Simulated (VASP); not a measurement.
# SrMg (R-3m) in VASP: a series of runs

The runs below take SrMg through single point, with PBEsol.

Everything below comes from runs of VASP 6.6.1. Logs are shortened: lines on timing, memory, paths and dates and some standing lists are left out, and cuts for length are marked.

## (1) The cell of the first run

It takes space group R-3m (No. 166, trigonal). The conventional cell has a = 5.822 Å, b = 5.822 Å, c = 6.061 Å, α = 90.00°, β = 90.00°, γ = 120.00°. Within 4.0 Å of Sr (site symmetry -3m) lie 8 Mg at 3.03 to 3.51 Å and 6 Sr at 3.92 Å. Mg (site symmetry -3m) has 8 Sr at 3.03 to 3.51 Å and 6 Mg at 3.92 Å within 4.0 Å.

## (2) Single point, PBEsol

INCAR reads:

```
ALGO = Fast
EDIFF = 1E-6
ENCUT = 520
GGA = PS
ISIF = 2
ISMEAR = 0
LASPH = T
LCHARG = T
LELF = T
LREAL = F
LVHAR = T
LWAVE = F
NBANDS = 13
NELM = 100
PREC = Accurate
SIGMA = 0.15
```

KPOINTS reads:

```
k-points
0
Gamma
  14 14 14
```

POSCAR reads:

```
SrMg
1.0
    3.9112469463     -0.2058551024     -0.2058551024
   -0.2058551024      3.9112469463     -0.2058551024
   -0.2058551024     -0.2058551024      3.9112469463
Sr Mg
1 1
Direct
    0.5000000000      0.5000000000      0.5000000000
    0.0000000000      0.0000000000      0.0000000000
```

Potentials or basis: VASP PAW PBE potentials, release 64 (Sr_sv, Mg).

Started as:

```bash
$ cat potpaw_PBE.64/Sr_sv/POTCAR potpaw_PBE.64/Mg/POTCAR > POTCAR
$ mpirun -np 1 vasp_std > vasp.out
```

OUTCAR:

```text
EDIFF = 1E-6
   ENCUT = 520
   GGA = PS
   ISIF = 2
   ISMEAR = 0
   LASPH = T
   LREAL = F
   NELM = 100
   PREC = Accurate

 ion  position               nearest neighbor table
   1  0.500  0.500  0.500-   2 3.03   2 3.03   2 3.51   2 3.51   2 3.51   2 3.51   2 3.51   2 3.51

   2  0.000  0.000  0.000-   1 3.03   1 3.03   1 3.51   1 3.51   1 3.51   1 3.51   1 3.51   1 3.51

  LATTYP: Found a trigonal (rhomboedric) cell.
 ALAT       =     3.9220664606
 COS(alpha) =    -0.1019283746

  Lattice vectors:

 A1 = (   3.9112469463,  -0.2058551024,  -0.2058551024)
 A2 = (  -0.2058551024,   3.9112469463,  -0.2058551024)
 A3 = (  -0.2058551024,  -0.2058551024,   3.9112469463)

Analysis of symmetry for initial positions (statically):
=====================================================================
 Subroutine PRICEL returns:
 Original cell was already a primitive cell.

 Routine SETGRP: Setting up the symmetry group for a
 trigonal (rhombohedral) supercell.

 Subroutine GETGRP returns: Found 12 space group operations
 (whereof 12 operations were pure point group operations)
 out of a pool of 12 trial point group operations.

The static configuration has the point symmetry D_3d.

Analysis of symmetry for dynamics (positions and initial velocities):
=====================================================================
 Subroutine PRICEL returns:
 Original cell was already a primitive cell.

 Routine SETGRP: Setting up the symmetry group for a
 trigonal (rhombohedral) supercell.

 Subroutine GETGRP returns: Found 12 space group operations
 (whereof 12 operations were pure point group operations)
 out of a pool of 12 trial point group operations.

The dynamic configuration has the point symmetry D_3d.

 Subroutine INISYM returns: Found 12 space group operations
 (whereof 12 operations are pure point group operations),
 and found     1 'primitive' translations

----------------------------------------------------------------------------------------

                                     Primitive cell

  volume of cell :      59.3190

  direct lattice vectors                    reciprocal lattice vectors
     3.911246946 -0.205855102 -0.205855102     0.257176897  0.014287605  0.014287605
    -0.205855102  3.911246946 -0.205855102     0.014287605  0.257176897  0.014287605
    -0.205855102 -0.205855102  3.911246946     0.014287605  0.014287605  0.257176897

  length of vectors
     3.922066461  3.922066461  3.922066461     0.257969432  0.257969432  0.257969432

  position of ions in fractional coordinates (direct lattice)
     0.500000000  0.500000000  0.500000000
[... 91 lines left out ...]
   EMIN   =  10.00;   EMAX   =-10.00  energy-range for DOS
   EFERMI =   0.00;   METHOD = LEGACY
   ISMEAR =     0;   SIGMA  =   0.15  broadening in eV -4-tet -1-fermi 0-gaus
   EFERMI_NEDOS =   21; number of points for ismear=-14 and -15
   IALGO  =     68    algorithm
   IMIX   =      4    mixing-type and parameters
     AMIX     =   0.40;   BMIX     =  1.00
     AMIX_MAG =   1.60;   BMIX_MAG =  1.00
  volume/ion in A,a.u.               =      29.66       200.15
  Fermi-wavevector in a.u.,A,eV,Ry     =   0.961031  1.816085 12.566071  0.923580
  Thomas-Fermi vector in A             =   2.090367
   LORBIT       =      0    0 simple, 1 ext, 2 COOP (PROOUT), +10 PAW based schemes
   GGA     = PS    functional components
   LHFCALC =     F    Hartree Fock is set to
   AEXX    =    0.0000 exact exchange contribution
   IVDW    =     0    specifies the selected vdW correction
   LEPSILON=     F    determine dielectric tensor
   LRPA    =     F    only Hartree local field effects (RPA)
 non-spin polarized calculation
 RMM-DIIS sequential band-by-band and
 Gauss-broadening in eV      SIGMA  =   0.15
  energy-cutoff  :      520.00
  volume of cell :       59.32
 maximum number of plane-waves:      1614
 NGX is ok and might be reduce to    30
   NGX = 15   NGY = 15   NGZ = 15

 number of electron      12.0000000 magnetization

 Free energy of the ion-electron system (eV)
  ---------------------------------------------------
  ext. energy  EPLUGINS =         0.00000000
  ---------------------------------------------------
  free energy    TOTEN  =        -3.30952790 eV

  energy without entropy =       -3.29250784  energy(sigma->0) =       -3.30101787

 E-fermi :   2.6725     XC(G=0):  -8.7157

 val. band max:        2.6680769571   @ k =   0.2857   0.2857   0.2857
 cond. band min:       2.6758532383   @ k =  -0.2857   0.2857   0.1429
 fundamental gap:      0.0077762812
 Fermi energy:         2.6724991887

 k-point     1 :       0.0000    0.0000    0.0000
  band No.  band energies     occupation
      1     -32.8271      2.00000
      2     -14.9200      2.00000
      3     -14.7539      2.00000
      4     -14.7539      2.00000
      5      -2.5552      2.00000
      6       3.3762      0.00000
      7       3.3762      0.00000
      8       6.9217      0.00000
      9       7.1820      0.00000
     10       7.1820      0.00000
     11       7.3910      0.00000
     12       7.7404      0.00000
     13       7.7404      0.00000
[... 354 lines left out ...]
  band No.  band energies     occupation
      1     -32.8137      2.00000
      2     -15.0238      2.00000
      3     -14.8479      2.00000
      4     -14.7581      2.00000
      5      -1.2103      2.00000
      6       2.2352      1.99996
      7       3.4590      0.00000
      8       4.8981      0.00000
      9       6.1889      0.00000
     10       7.1493      0.00000
     11       7.8137      0.00000
     12       8.8655      0.00000
     13       9.6316      0.00000

 [... further k-points ...]

------------------------ aborting loop because EDIFF is reached ----------------------------------------

  FORCE on cell =-STRESS in cart. coord.  units (eV):
  Direction    XX          YY          ZZ          XY          YZ          ZX
  --------------------------------------------------------------------------------------
  -------------------------------------------------------------------------------------
  Total        2.1067159      2.1067159      2.1067159      1.5209383      1.5209383      1.5209383
  in kB       56.9013722     56.9013722     56.9013722     41.0798037     41.0798037     41.0798037
  external PRESSURE =      56.9013722 kB  Pullay stress =       0.0000000 kB

 VOLUME and BASIS-vectors are now :
 -----------------------------------------------------------------------------
  energy-cutoff  :      520.00
  volume of cell :       59.32
      direct lattice vectors                 reciprocal lattice vectors
     3.911246946 -0.205855102 -0.205855102     0.257176897  0.014287605  0.014287605
    -0.205855102  3.911246946 -0.205855102     0.014287605  0.257176897  0.014287605
    -0.205855102 -0.205855102  3.911246946     0.014287605  0.014287605  0.257176897

 POSITION                                       TOTAL-FORCE (eV/Angst)
 -----------------------------------------------------------------------------------
      1.74977      1.74977      1.74977        -0.000000     -0.000000      0.000000
      0.00000      0.00000      0.00000         0.000000      0.000000      0.000000
 -----------------------------------------------------------------------------------
    total drift:                                0.000000      0.000000      0.000000

  FREE ENERGIE OF THE ION-ELECTRON SYSTEM (eV)
  ---------------------------------------------------
  free  energy   TOTEN  =        -3.3095279028 eV

  energy  without entropy=       -3.2925078358  energy(sigma->0) =       -3.30101787
```

OSZICAR:

```text
N       E                     dE             d eps       ncg     rms          rms(c)
DAV:   1     0.460088934175E+02    0.46009E+02   -0.56028E+03  7616   0.771E+02
DAV:   2    -0.420584972617E+00   -0.46429E+02   -0.45095E+02  9591   0.164E+02
DAV:   3    -0.322490686571E+01   -0.28043E+01   -0.27849E+01 12391   0.311E+01
DAV:   4    -0.334291445740E+01   -0.11801E+00   -0.11794E+00  9539   0.459E+00
DAV:   5    -0.334559862791E+01   -0.26842E-02   -0.26840E-02 10882   0.592E-01    0.194E+01
RMM:   6    -0.332222994754E+01    0.23369E-01   -0.12143E-02  7595   0.981E-01    0.111E+01
RMM:   7    -0.330936750225E+01    0.12862E-01   -0.26393E-02  9047   0.144E+00    0.317E-01
RMM:   8    -0.330938520002E+01   -0.17698E-04   -0.43743E-03 11172   0.345E-01    0.108E-01
RMM:   9    -0.330949388077E+01   -0.10868E-03   -0.81879E-04 12170   0.119E-01    0.574E-02
RMM:  10    -0.330952145726E+01   -0.27576E-04   -0.17513E-04 11741   0.677E-02    0.402E-02
RMM:  11    -0.330952540527E+01   -0.39480E-05   -0.71990E-05 11853   0.356E-02    0.145E-02
RMM:  12    -0.330952732624E+01   -0.19210E-05   -0.17910E-05 10939   0.156E-02    0.779E-03
RMM:  13    -0.330952790278E+01   -0.57654E-06   -0.59274E-06  8908   0.892E-03
   1 F= -.33095279E+01 E0= -.33010179E+01  d E =-.170201E-01
```

stdout:

```text
POSCAR found type information on POSCAR SrMg
 POSCAR found :  2 types and       2 ions
 scaLAPACK will be used
 -----------------------------------------------------------------------------
|                                                                             |
|                                                                             |
|     You enforced a specific xc type in the INCAR file but a different       |
|     I HOPE YOU KNOW WHAT YOU ARE DOING!                                     |
|                                                                             |
 -----------------------------------------------------------------------------

 LDA part: xc-table for (Slater+PW92), standard interpolation
 POSCAR, INCAR and KPOINTS ok, starting setup
 FFT: planning ... GRIDC
 FFT: planning ... GRID_SOFT
 FFT: planning ... GRID
 WAVECAR not read
 entering main loop
WARNING in EDDRMM: call to ZHEGV failed, returncode =   8  4      5
WARNING in EDDRMM: call to ZHEGV failed, returncode =   8  4      7
WARNING in EDDRMM: call to ZHEGV failed, returncode =   6  3      6
WARNING in EDDRMM: call to ZHEGV failed, returncode =   6  3      6
WARNING in EDDRMM: call to ZHEGV failed, returncode =   6  3      6
WARNING in EDDRMM: call to ZHEGV failed, returncode =   6  3     10
WARNING in EDDRMM: call to ZHEGV failed, returncode =   8  4      9
WARNING in EDDRMM: call to ZHEGV failed, returncode =   8  4     11
WARNING in EDDRMM: call to ZHEGV failed, returncode =   6  3     11
WARNING in EDDRMM: call to ZHEGV failed, returncode =   6  3      9
WARNING in EDDRMM: call to ZHEGV failed, returncode =   6  3      6
```

Wall time 92 s (1 thread of Intel Xeon 6975P-C (Granite Rapids), shared host); peak memory 0.37 GiB.

Results:

```
Free energy            : -3.3095 eV
Pressure               : 5.7 GPa
Band gap on the k mesh : zero (bands 6 and 7 overlap by 1.57 eV)
```

Caveat: the cell stands under pressure; the PAW data sets were made with another functional, which shifts forces and pressure a little.

## (3) Single point, PBEsol

INCAR reads:

```
  ALGO = Fast
  EDIFF = 1E-7
  ENCUT = 520
  GGA = PS
  ISIF = 2
  ISMEAR = 0
  LASPH = True
  LCHARG = False
  LREAL = False
  LWAVE = False
  NBANDS = 13
  NELM = 80
  PREC = Accurate
  SIGMA = 0.15
```

KPOINTS is that of step 2.

POSCAR reads:

```
SrMg
1.0
    3.9147098801      0.2446693675      0.2446693675
    0.2446693675      3.9147098801      0.2446693675
    0.2446693675      0.2446693675      3.9147098801
Sr Mg
1 1
Direct
    0.5000000000      0.5000000000      0.5000000000
    0.0000000000      0.0000000000      0.0000000000
```

Potentials or basis: VASP PAW PBE potentials, release 64 (Sr_sv, Mg).

Started as:

```bash
$ cat potpaw_PBE.64/Sr_sv/POTCAR potpaw_PBE.64/Mg/POTCAR > POTCAR
$ mpirun -np 1 vasp_std > vasp.out
```

OUTCAR:

```text
EDIFF = 1E-7
   ENCUT = 520
   GGA = PS
   ISIF = 2
   ISMEAR = 0
   LASPH = True
   LREAL = False
   NELM = 80
   PREC = Accurate

 ion  position               nearest neighbor table
   1  0.500  0.500  0.500-   2 3.26   2 3.26   2 3.26   2 3.26   2 3.26   2 3.26   2 3.81   2 3.81

   2  0.000  0.000  0.000-   1 3.26   1 3.26   1 3.26   1 3.26   1 3.26   1 3.26   1 3.81   1 3.81

  LATTYP: Found a trigonal (rhomboedric) cell.
 ALAT       =     3.9299719648
 COS(alpha) =     0.1279069767
[... 575 lines left out ...]

------------------------ aborting loop because EDIFF is reached ----------------------------------------

  FORCE on cell =-STRESS in cart. coord.  units (eV):
  Direction    XX          YY          ZZ          XY          YZ          ZX
  --------------------------------------------------------------------------------------
  -------------------------------------------------------------------------------------
  Total        2.1463676      2.1463676      2.1463676     -1.0722887     -1.0722887     -1.0722887
  in kB       57.9723450     57.9723450     57.9723450    -28.9619973    -28.9619973    -28.9619973
  external PRESSURE =      57.9723450 kB  Pullay stress =       0.0000000 kB

 VOLUME and BASIS-vectors are now :
 -----------------------------------------------------------------------------
  energy-cutoff  :      520.00
  volume of cell :       59.32
      direct lattice vectors                 reciprocal lattice vectors
     3.914709880  0.244669368  0.244669368     0.257338970 -0.015137586 -0.015137586
     0.244669368  3.914709880  0.244669368    -0.015137586  0.257338970 -0.015137586
     0.244669368  0.244669368  3.914709880    -0.015137586 -0.015137586  0.257338970

 POSITION                                       TOTAL-FORCE (eV/Angst)
 -----------------------------------------------------------------------------------
      2.20202      2.20202      2.20202        -0.000000     -0.000000      0.000000
      0.00000      0.00000      0.00000         0.000000      0.000000     -0.000000
 -----------------------------------------------------------------------------------
    total drift:                                0.000000      0.000000     -0.000000

  FREE ENERGIE OF THE ION-ELECTRON SYSTEM (eV)
  ---------------------------------------------------
  free  energy   TOTEN  =        -3.3241998744 eV

  energy  without entropy=       -3.3064984154  energy(sigma->0) =       -3.31534914
```

Wall time 2 min (1 thread of Intel Xeon 6975P-C (Granite Rapids), shared host); peak memory 0.37 GiB.

What came out:

- Free energy: -3.3242 eV
- Pressure: 5.8 GPa
- Band gap on the k mesh: zero (bands 6 and 7 overlap by 1.43 eV)

Stress tensor (GPa, compression positive):
```
 5.80 -2.90 -2.90
-2.90  5.80 -2.90
-2.90 -2.90  5.80
```

Levels at points of the mesh, in eV from the Fermi level:
| k point | band 3 | band 4 | band 5 | band 6 | band 7 | band 8 | band 9 | band 10 |
| --- | --- | --- | --- | --- | --- | --- | --- | --- |
| (0.00, 0.00, 0.00) | -17.50 | -17.43 | -5.26 | 0.71 | 0.71 | 4.48 | 4.48 | 4.49 |
| (0.50, 0.00, 0.00) | -17.48 | -17.43 | -2.56 | -2.46 | 1.20 | 2.62 | 2.80 | 4.93 |
| (0.50, 0.50, 0.00) | -17.70 | -17.43 | -2.44 | -0.19 | 0.31 | 0.75 | 3.16 | 3.41 |
| (0.50, 0.50, 0.50) | -17.66 | -17.66 | -1.27 | -0.56 | -0.56 | 0.77 | 3.28 | 4.57 |

Caveat: the cell stands under pressure; the PAW data sets were made with another functional, which shifts forces and pressure a little.

[end of part 1 of 2]
